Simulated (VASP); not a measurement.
Sr3SbP, 5 atoms in the cell. The structure is cubic, space group Pm-3m (No. 221). The conventional cell has a = 5.740 Å, b = 5.740 Å, c = 5.740 Å, α = 90.00°, β = 90.00°, γ = 90.00°. Sb (site symmetry m-3m) is surrounded by 12 Sr at 4.06 Å. Sr (site symmetry 4/mmm) has 2 P at 2.87 Å as nearest neighbours. P (site symmetry m-3m) has 6 Sr at 2.87 Å as nearest neighbours. The cell comes from a database or a generator and needn't be the stable form of this composition.

```yaml
Program: VASP 6.6.1
Task: single point
Functional: PBE
Potentials_or_basis: VASP PAW PBE potentials, release 64 (Sb, Sr_sv, P)
Cutoff: 520 eV
k_mesh: 5 × 5 × 5
Occupations: fermi-dirac, width 0.05 eV
Spin: no spin polarisation
Further_INCAR_settings: ALGO = Normal; EDIFF = 1e-07; NBANDS = 28
```

Potentials or basis: VASP PAW PBE potentials, release 64 (Sb, Sr_sv, P).

Run with:

```console
$ cat potpaw_PBE.64/Sb/POTCAR potpaw_PBE.64/Sr_sv/POTCAR potpaw_PBE.64/P/POTCAR > POTCAR
$ mpirun -np 1 vasp_std > vasp.out
```

Hardware: 1 thread of Intel(R) Xeon(R) Platinum 8375C CPU @ 2.90GHz (Ice Lake), with other jobs on the host.

Task: How long does it take, and how much memory?

Result: Run time: 80 s on 1 thread of Intel(R) Xeon(R) Platinum 8375C CPU @ 2.90GHz (Ice Lake) (shared host), peak memory 0.34 GiB. Counts: scf iterations 17, k points 10.
